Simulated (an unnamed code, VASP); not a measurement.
# B6P: VASP beside the unnamed code

One calculation is typed for both programs; each brings its own data sets. How far apart do they land? The cell is taken from a series of runs on this material, whose earlier steps may have relaxed, scaled, displaced or heated it; both programs get it as it stands.

Program: the unnamed code. Level of theory: plane waves, with VASP 6.6.1 beside it; r2SCAN with rVV10. Results are calculated unless marked as measured.

## 1. The structure

The structure is trigonal, space group R-3m (No. 166). Conventional cell: a = 5.979 Å, b = 5.979 Å, c = 11.828 Å, α = 90.00°, β = 90.00°, γ = 120.00°. Nearest to B lie 5 B at 1.75 to 1.80 Å and 1 P at 1.91 Å. Nearest to B lie 6 B at 1.74 to 1.88 Å. Nearest to P lie 3 B at 1.91 Å and 1 P at 2.24 Å. Farther neighbours are not listed.

## 2. VASP: relaxation of cell and atoms, r2SCAN with rVV10

The relaxed volume is the usual yardstick between codes: in a stiff, nearly cubic crystal its relative difference is about their pressure difference at one cell divided by the bulk modulus.

Lines of VASP's logs that name or quote its potential files are left out.

Input file INCAR:

```
SYSTEM = B6P
PREC = Accurate
ENCUT = 550
EDIFF = 1E-07
NELM = 120
ISMEAR = 0
SIGMA = 0.02
LREAL = .FALSE.
ALGO = Normal
METAGGA = R2SCAN
LUSE_VDW = .TRUE.
IVDW_NL = 2
BPARAM = 11.95
CPARAM = 0.0093
LASPH = .TRUE.
NBANDS = 37
LORBIT = 11
LWAVE = .FALSE.
LCHARG = .FALSE.
ISIF = 3
IBRION = 2
NSW = 80
EDIFFG = -0.005
GGA_COMPAT = .FALSE.
NELMIN = 4
EFERMI = MIDGAP
LMIXTAU = .TRUE.
KPAR = 4
```

Input file POSCAR:

```
B6P
1.0
    2.9896830000      1.7260940000      3.9425520000
   -2.9896830000      1.7260940000      3.9425520000
    0.0000000000     -3.4521890000      3.9425520000
B P
12 2
Direct
    0.1840465875      0.7173268495      0.1840464701
    0.1840465875      0.1840465875      0.7173267321
    0.7173268495      0.1840465875      0.1840464701
    0.2826733853      0.8159536473      0.8159535299
    0.8159536473      0.2826733853      0.8159535299
    0.8159536473      0.8159536473      0.2826732679
    0.0128178203      0.3265598127      0.0128177029
    0.0128178203      0.0128178203      0.3265596953
    0.3265598127      0.0128178203      0.0128177029
    0.6734404221      0.9871824145      0.9871822971
    0.9871824145      0.6734404221      0.9871822971
    0.9871824145      0.9871824145      0.6734403047
    0.4052544213      0.4052544213      0.4052543040
    0.5947458134      0.5947458134      0.5947456961
```

Input file KPOINTS:

```
Automatic mesh
0
Gamma
6 6 6
0 0 0
```

The projector-augmented-wave data sets are B and P (PBE family, release 64).

Launch:

```bash
mpirun -np 4 vasp_std
```

Numbers of over 12 decimals in the logs are rounded to 6 here.

What it wrote:

```text
[banner, memory and clock lines left out]
running    4 mpi-ranks, on    1 nodes
 distrk:  each k-point on    1 cores,    4 groups
 distr:  one band on    1 cores,    1 groups

 POSCAR found type information on POSCAR B P
 POSCAR found :  2 types and      14 ions
|                                                                             |
|               ----> ADVICE to this user running VASP <----                  |
|                                                                             |
|     You have switched on vdW-DFT.                                           |
|     This routine was written and supplied by Jiri Klimes. We recommend      |
|     that you carefully read and cite the following publications:            |
|       J. Klimes, D.R. Bowler, A. Michelides                                 |
|          J. Phys.: Cond Matt. 22 022201 (2010)                              |
|       J. Klimes, D.R. Bowler, A. Michelides                                 |
|          Phys. Rev. B. 83, 195131 (2011)                                    |
|     and references therein.                                                 |
|                                                                             |

|                                                                             |
|               ----> ADVICE to this user running VASP <----                  |
|                                                                             |
|     You enforced a specific xc type in the INCAR file but a different       |
|     [... a line on the potential file left out ...]
|     I HOPE YOU KNOW WHAT YOU ARE DOING!                                     |
|                                                                             |

 LDA part: xc-table for (None), standard interpolation
 POSCAR, INCAR and KPOINTS ok, starting setup
 FFT: planning ... GRIDC
 FFT: planning ... GRID_SOFT
 FFT: planning ... GRID
 WAVECAR not read
 entering main loop
       N       E                     dE             d eps       ncg     rms          rms(c)
Total rVV10 correction in eV:      0.2761455    49.4021616
Total rVV10 correction in eV:      0.2761455    49.4021616
Total rVV10 correction in eV:      0.2761455    49.4021616
Total rVV10 correction in eV:      0.2761455    49.4021616
DAV:   1     0.103836428320E+03    0.10384E+03   -0.22214E+04  2368   0.121E+03
DAV:   2    -0.114496009842E+03   -0.21833E+03   -0.20458E+03  3071   0.231E+02
DAV:   3    -0.123684561121E+03   -0.91886E+01   -0.91051E+01  3144   0.427E+01
DAV:   4    -0.123772793275E+03   -0.88232E-01   -0.88083E-01  3064   0.461E+00
DAV:   5    -0.123773888964E+03   -0.10957E-02   -0.10954E-02  3097   0.492E-01    0.159E+01
Total rVV10 correction in eV:      0.3279859    49.4021619
Total rVV10 correction in eV:      0.3279859    49.4021619
Total rVV10 correction in eV:      0.3279859    49.4021619
Total rVV10 correction in eV:      0.3279859    49.4021619
DAV:   6    -0.110636467344E+03    0.13137E+02   -0.75698E+00  2826   0.154E+01    0.104E+01
Total rVV10 correction in eV:      0.3910978    49.4021619
Total rVV10 correction in eV:      0.3910978    49.4021619
Total rVV10 correction in eV:      0.3910978    49.4021619
Total rVV10 correction in eV:      0.3910978    49.4021619
DAV:   7    -0.109675801951E+03    0.96067E+00   -0.29719E+00  3235   0.886E+00    0.336E+00
Total rVV10 correction in eV:      0.4328295    49.4021619
Total rVV10 correction in eV:      0.4328295    49.4021619
Total rVV10 correction in eV:      0.4328295    49.4021619
Total rVV10 correction in eV:      0.4328295    49.4021619
DAV:   8    -0.110588560641E+03   -0.91276E+00   -0.17191E+00  2637   0.689E+00    0.162E+00
Total rVV10 correction in eV:      0.4287168    49.4021619
Total rVV10 correction in eV:      0.4287168    49.4021619
Total rVV10 correction in eV:      0.4287168    49.4021619
Total rVV10 correction in eV:      0.4287168    49.4021619
DAV:   9    -0.110201100237E+03    0.38746E+00   -0.48564E-01  2593   0.422E+00    0.119E+00
Total rVV10 correction in eV:      0.4362655    49.4021619
Total rVV10 correction in eV:      0.4362655    49.4021619
Total rVV10 correction in eV:      0.4362655    49.4021619
Total rVV10 correction in eV:      0.4362655    49.4021619
DAV:  10    -0.110289984466E+03   -0.88884E-01   -0.99835E-02  2685   0.185E+00    0.289E-01
Total rVV10 correction in eV:      0.4404197    49.4021619
Total rVV10 correction in eV:      0.4404197    49.4021619
Total rVV10 correction in eV:      0.4404197    49.4021619
Total rVV10 correction in eV:      0.4404197    49.4021619
DAV:  11    -0.110237462388E+03    0.52522E-01   -0.34029E-02  2658   0.131E+00    0.105E-01
Total rVV10 correction in eV:      0.4403001    49.4021619
[...]
Total rVV10 correction in eV:      0.4386048    49.4021619
DAV:   5    -0.110259058317E+03   -0.40336E-04   -0.37333E-05  2632   0.350E-02    0.138E-02
Total rVV10 correction in eV:      0.4385974    49.4021619
Total rVV10 correction in eV:      0.4385974    49.4021619
Total rVV10 correction in eV:      0.4385974    49.4021619
Total rVV10 correction in eV:      0.4385974    49.4021619
DAV:   6    -0.110259063500E+03   -0.51829E-05   -0.25687E-06  2893   0.925E-03    0.837E-03
Total rVV10 correction in eV:      0.4385610    49.4021619
Total rVV10 correction in eV:      0.4385610    49.4021619
Total rVV10 correction in eV:      0.4385610    49.4021619
Total rVV10 correction in eV:      0.4385610    49.4021619
DAV:   7    -0.110259063546E+03   -0.45859E-07   -0.30844E-06  2608   0.110E-02    0.214E-03
Total rVV10 correction in eV:      0.4385592    49.4021619
Total rVV10 correction in eV:      0.4385592    49.4021619
Total rVV10 correction in eV:      0.4385592    49.4021619
Total rVV10 correction in eV:      0.4385592    49.4021619
DAV:   8    -0.110259064871E+03   -0.13247E-05   -0.16493E-06  2593   0.897E-03    0.155E-03
Total rVV10 correction in eV:      0.4385641    49.4021619
Total rVV10 correction in eV:      0.4385641    49.4021619
Total rVV10 correction in eV:      0.4385641    49.4021619
Total rVV10 correction in eV:      0.4385641    49.4021619
DAV:   9    -0.110259065262E+03   -0.39092E-06   -0.31907E-07  2644   0.305E-03    0.126E-03
Total rVV10 correction in eV:      0.4385659    49.4021619
Total rVV10 correction in eV:      0.4385659    49.4021619
Total rVV10 correction in eV:      0.4385659    49.4021619
Total rVV10 correction in eV:      0.4385659    49.4021619
DAV:  10    -0.110259065331E+03   -0.69788E-07   -0.32638E-08  1509   0.119E-03
Total rVV10 correction in eV:      0.4385656    49.4021619
Total rVV10 correction in eV:      0.4385656    49.4021619
Total rVV10 correction in eV:      0.4385656    49.4021619
Total rVV10 correction in eV:      0.4385656    49.4021619
Total rVV10 correction in eV:      0.4385662    49.4021619
Total rVV10 correction in eV:      0.4385662    49.4021619
Total rVV10 correction in eV:      0.4385662    49.4021619
Total rVV10 correction in eV:      0.4385662    49.4021619
   2 F= -.11025907E+03 E0= -.11025907E+03  d E =-.663629E-03
[...]
3 F= -.11025929E+03 E0= -.11025929E+03  d E =-.885424E-03
[...]
4 F= -.11025929E+03 E0= -.11025929E+03  d E =-.884784E-03
 curvature:  -0.33 expect dE=-0.136E-04 dE for cont linesearch -0.512E-07
 ZBRENT: accuracy reached
 trial: gam= 0.00804 g(F)=  0.317E-04 g(S)=  0.955E-05 ort = 0.201E-04 (trialstep = 0.931E+00)
 search vector abs. value=  0.417E-04
 bond charge predicted
       N       E                     dE             d eps       ncg     rms          rms(c)
Total rVV10 correction in eV:      0.4392858    49.4021619
Total rVV10 correction in eV:      0.4392858    49.4021619
Total rVV10 correction in eV:      0.4392858    49.4021619
Total rVV10 correction in eV:      0.4392858    49.4021619
DAV:   1    -0.110259299508E+03   -0.13051E-04   -0.10992E-03  2572   0.161E-01    0.146E-02
Total rVV10 correction in eV:      0.4392696    49.4021619
Total rVV10 correction in eV:      0.4392696    49.4021619
Total rVV10 correction in eV:      0.4392696    49.4021619
Total rVV10 correction in eV:      0.4392696    49.4021619
DAV:   2    -0.110259300821E+03   -0.13132E-05   -0.30069E-05  3020   0.252E-02    0.618E-03
Total rVV10 correction in eV:      0.4392567    49.4021619
Total rVV10 correction in eV:      0.4392567    49.4021619
Total rVV10 correction in eV:      0.4392567    49.4021619
Total rVV10 correction in eV:      0.4392567    49.4021619
DAV:   3    -0.110259300266E+03    0.55590E-06   -0.13506E-06  2981   0.627E-03    0.317E-03
Total rVV10 correction in eV:      0.4392477    49.4021619
Total rVV10 correction in eV:      0.4392477    49.4021619
Total rVV10 correction in eV:      0.4392477    49.4021619
Total rVV10 correction in eV:      0.4392477    49.4021619
DAV:   4    -0.110259300072E+03    0.19331E-06   -0.58708E-07  2849   0.386E-03    0.951E-04
Total rVV10 correction in eV:      0.4392444    49.4021619
Total rVV10 correction in eV:      0.4392444    49.4021619
Total rVV10 correction in eV:      0.4392444    49.4021619
Total rVV10 correction in eV:      0.4392444    49.4021619
DAV:   5    -0.110259300003E+03    0.68942E-07   -0.30007E-07  2633   0.358E-03
Total rVV10 correction in eV:      0.4392440    49.4021619
Total rVV10 correction in eV:      0.4392440    49.4021619
Total rVV10 correction in eV:      0.4392440    49.4021619
Total rVV10 correction in eV:      0.4392440    49.4021619
Total rVV10 correction in eV:      0.4392439    49.4021619
Total rVV10 correction in eV:      0.4392439    49.4021619
Total rVV10 correction in eV:      0.4392439    49.4021619
Total rVV10 correction in eV:      0.4392439    49.4021619
   5 F= -.11025930E+03 E0= -.11025930E+03  d E =-.135168E-04
 trial-energy change:   -0.000014  1 .order   -0.000014   -0.000039    0.000011
 step:   0.7257(harm=  0.7257)  dis= 0.00029  next Energy=  -110.259301 (dE=-0.150E-04)
 reached required accuracy - stopping structural energy minimisation
```

From OUTCAR (step 2):

```text
ion  position               nearest neighbor table
   1  0.184  0.717  0.184-   6 1.75   4 1.75   9 1.77   8 1.77  11 1.80  13 1.91
   2  0.184  0.184  0.717-   4 1.75   5 1.75   7 1.77   9 1.77  12 1.80  13 1.91
   3  0.717  0.184  0.184-   6 1.75   5 1.75   7 1.77   8 1.77  10 1.80  13 1.91
   4  0.283  0.816  0.816-   2 1.75   1 1.75  11 1.77  12 1.77   9 1.80  14 1.91
   5  0.816  0.283  0.816-   2 1.75   3 1.75  10 1.77  12 1.77   7 1.80  14 1.91
   6  0.816  0.816  0.283-   1 1.75   3 1.75  10 1.77  11 1.77   8 1.80  14 1.91
   7  0.013  0.327  0.013-  11 1.74   3 1.77   2 1.77   5 1.80   9 1.88   8 1.88
   8  0.013  0.013  0.327-  12 1.74   3 1.77   1 1.77   6 1.80   9 1.88   7 1.88
   9  0.327  0.013  0.013-  10 1.74   1 1.77   2 1.77   4 1.80   7 1.88   8 1.88
  10  0.673  0.987  0.987-   9 1.74   5 1.77   6 1.77   3 1.80  11 1.88  12 1.88
  11  0.987  0.673  0.987-   7 1.74   4 1.77   6 1.77   1 1.80  10 1.88  12 1.88
  12  0.987  0.987  0.673-   8 1.74   5 1.77   4 1.77   2 1.80  10 1.88  11 1.88
  13  0.405  0.405  0.405-   2 1.91   1 1.91   3 1.91  14 2.24
  14  0.595  0.595  0.595-   6 1.91   5 1.91   4 1.91  13 2.24

  LATTYP: Found a trigonal (rhomboedric) cell.
 ALAT       =     5.2403550653
 COS(alpha) =     0.3490331822

 Subroutine GETGRP returns: Found 12 space group operations
 (whereof 12 operations were pure point group operations)

The static configuration has the point symmetry D_3d.

 Found     32 irreducible k-points:

   k-points           NKPTS =     32   k-points in BZ     NKDIM =     32   number of bands    NBANDS=     37

   dimension x,y,z NGX =    40 NGY =   40 NGZ =   40
   dimension x,y,z NGXF=    80 NGYF=   80 NGZF=   80

   ENCUT  =  550.0 eV  40.42 Ry    6.36 a.u.  10.02 10.02 10.02*2*pi/ulx,y,z

   NELECT =      46.0000    total number of electrons

 k-points in reciprocal lattice and weights: Automatic mesh
   0.00000000  0.00000000  0.00000000       0.005
   0.16666667  0.00000000  0.00000000       0.028
   0.33333333  0.00000000  0.00000000       0.028
   0.50000000  0.00000000  0.00000000       0.014
   0.16666667  0.16666667  0.00000000       0.028
   0.33333333  0.16666667  0.00000000       0.056
   0.50000000  0.16666667  0.00000000       0.056
  -0.33333333  0.16666667 -0.00000000       0.056
  -0.16666667  0.16666667  0.00000000       0.028
[...]
-0.33333333  0.50000000  0.33333333       0.028
   0.50000000  0.50000000  0.50000000       0.005

 average (electrostatic) potential at core
       1 -27.2608       2 -27.2609       3 -27.2608       4 -27.2608       5 -27.2608
       6 -27.2608       7 -26.8585       8 -26.8585       9 -26.8585      10 -26.8585
      11 -26.8585      12 -26.8585      13 -85.8841      14 -85.8841

 E-fermi :   6.4249

 k-point     1 :       0.0000    0.0000    0.0000
  band No.  band energies     occupation
    ...
     19       3.5803      2.00000
     20       4.6349      2.00000
     21       4.6349      2.00000
     22       5.0347      2.00000
     23       5.0347      2.00000
     24       9.7642      0.00000
     25       9.8317      0.00000
     26       9.8317      0.00000
     27      10.0594      0.00000
     28      10.9398      0.00000
    ...

 k-point     2 :       0.1667    0.0000    0.0000
  band No.  band energies     occupation
    ...
     19       3.9096      2.00000
     20       4.1889      2.00000
     21       4.4488      2.00000
     22       4.6207      2.00000
     23       5.0578      2.00000
     24       9.2997      0.00000
     25       9.8016      0.00000
     26      10.2781      0.00000
     27      10.3760      0.00000
     28      11.0677      0.00000
    ...

 k-point     3 :       0.3333    0.0000    0.0000
  band No.  band energies     occupation
    ...
     19       3.2266      2.00000
     20       3.2272      2.00000
     21       3.8807      2.00000
     22       4.1874      2.00000
     23       5.0575      2.00000
     24       8.3943      0.00000
     25       9.6906      0.00000
     26       9.8183      0.00000
     27      10.3918      0.00000
     28      11.5982      0.00000
    ...

  Total       -0.0050331     -0.0050331      0.0105867      0.0000000     -0.0000000      0.0000000
  in kB       -0.0662554     -0.0662554      0.1393616      0.0000000     -0.0000000      0.0000000
  external PRESSURE =       0.0022836 kB  Pullay stress =       0.0000000 kB

  energy-cutoff  :      550.00
  volume of cell :      121.71
      direct lattice vectors                 reciprocal lattice vectors
     2.986961591  1.724522795  3.938024142     0.167394185  0.096645075  0.084644825
    -2.986961591  1.724522795  3.938024142    -0.167394185  0.096645075  0.084644825
    -0.000000000 -3.449046587  3.938024142     0.000000000 -0.193290150  0.084644801

 POSITION                                       TOTAL-FORCE (eV/Angst)
 -----------------------------------------------------------------------------------
     -1.59179      0.91902      4.27424        -0.002489      0.001437      0.000438
     -0.00000     -1.83804      4.27424         0.000000     -0.002874      0.000438
      1.59179      0.91902      4.27424         0.002489      0.001437      0.000438
     -1.59179     -0.91902      7.53983        -0.002489     -0.001437     -0.000438
      1.59179     -0.91902      7.53983         0.002489     -0.001437     -0.000438
     -0.00000      1.83804      7.53983         0.000000      0.002874     -0.000438
     -0.93731      0.54116      1.38800        -0.001806      0.001043      0.004381
     -0.00000     -1.08231      1.38800         0.000000     -0.002086      0.004381
      0.93731      0.54116      1.38800         0.001806      0.001043      0.004381
     -0.93731     -0.54116     10.42608        -0.001806     -0.001043     -0.004381
      0.93731     -0.54116     10.42608         0.001806     -0.001043     -0.004381
     -0.00000      1.08231     10.42608         0.000000      0.002086     -0.004381
     -0.00000      0.00000      4.78807         0.000000      0.000000     -0.004085
     -0.00000     -0.00000      7.02600         0.000000     -0.000000      0.004085
 -----------------------------------------------------------------------------------
    total drift:                               -0.000000     -0.000539     -0.001352

  FREE ENERGIE OF THE ION-ELECTRON SYSTEM (eV)
  ---------------------------------------------------
  free  energy   TOTEN  =      -110.2593000033 eV

  energy  without entropy=     -110.2593000033  energy(sigma->0) =     -110.25930000

 reached required accuracy - stopping structural energy minimisation

 total charge
# of ion       s       p       d       tot
------------------------------------------
    1        0.701   1.403   0.000   2.105
    2        0.701   1.403   0.000   2.105
    3        0.701   1.403   0.000   2.105
    4        0.701   1.403   0.000   2.105
    5        0.701   1.403   0.000   2.105
    6        0.701   1.403   0.000   2.105
    7        0.693   1.306   0.000   2.000
    8        0.693   1.306   0.000   2.000
    9        0.693   1.306   0.000   2.000
   10        0.693   1.306   0.000   2.000
   11        0.693   1.306   0.000   2.000
   12        0.693   1.306   0.000   2.000
   13        0.988   1.604   0.000   2.592
   14        0.988   1.604   0.000   2.592
--------------------------------------------------
tot         10.343  19.466   0.000  29.809

[... 3 further parts left out ...]
```

CONTCAR:

```
B6P
   1.00000000000000
     2.9869615913720522    1.7245227945498729    3.9380241422732065
    -2.9869615913720522    1.7245227945498729    3.9380241422732065
    -0.0000000000000000   -3.4490465870410576    3.9380241417705011
  B               P
    12     2
Direct
     0.1841550276093747    0.7170676797054162    0.1841549102093692
     0.1841550276093771    0.1841550276093771    0.7170675623054332
     0.7170676797054162    0.1841550276093747    0.1841549102093692
     0.2829325550945820    0.8158452071906235    0.8158450897906308
     0.8158452071906235    0.2829325550945820    0.8158450897906308
     0.8158452071906210    0.8158452071906210    0.2829324376945669
     0.0128869215622803    0.3266866629781633    0.0128868041622667
     0.0128869215622791    0.0128869215622791    0.3266865455781382
     0.3266866629781633    0.0128869215622803    0.0128868041622667
     0.6733135718218347    0.9871133132377178    0.9871131958377333
     0.9871133132377178    0.6733135718218347    0.9871131958377333
     0.9871133132377191    0.9871133132377191    0.6733134544218617
     0.4052853543226104    0.4052853543226104    0.4052852370226122
     0.5947148803773930    0.5947148803773930    0.5947147630773897
```

The run keeps the 12 symmetry operations of its start, so it cannot find a distortion of lower symmetry.

[end of part 1 of 2]

[Lines on the potential files, build, host, timing and source positions are cut from VASP's logs without a mark.]

[Logs are printed without paths, hosts, clocks, repeated set-up lines and the standing remarks that a program may print on its own settings, such as how far it seeks lower states.]

[Hosts, paths, dates, database ids (printed as entryN), source tags and the programs' standing remarks are cut or masked in the printed files.]

[VASP runs that did not converge can be left out without a line of their own.]
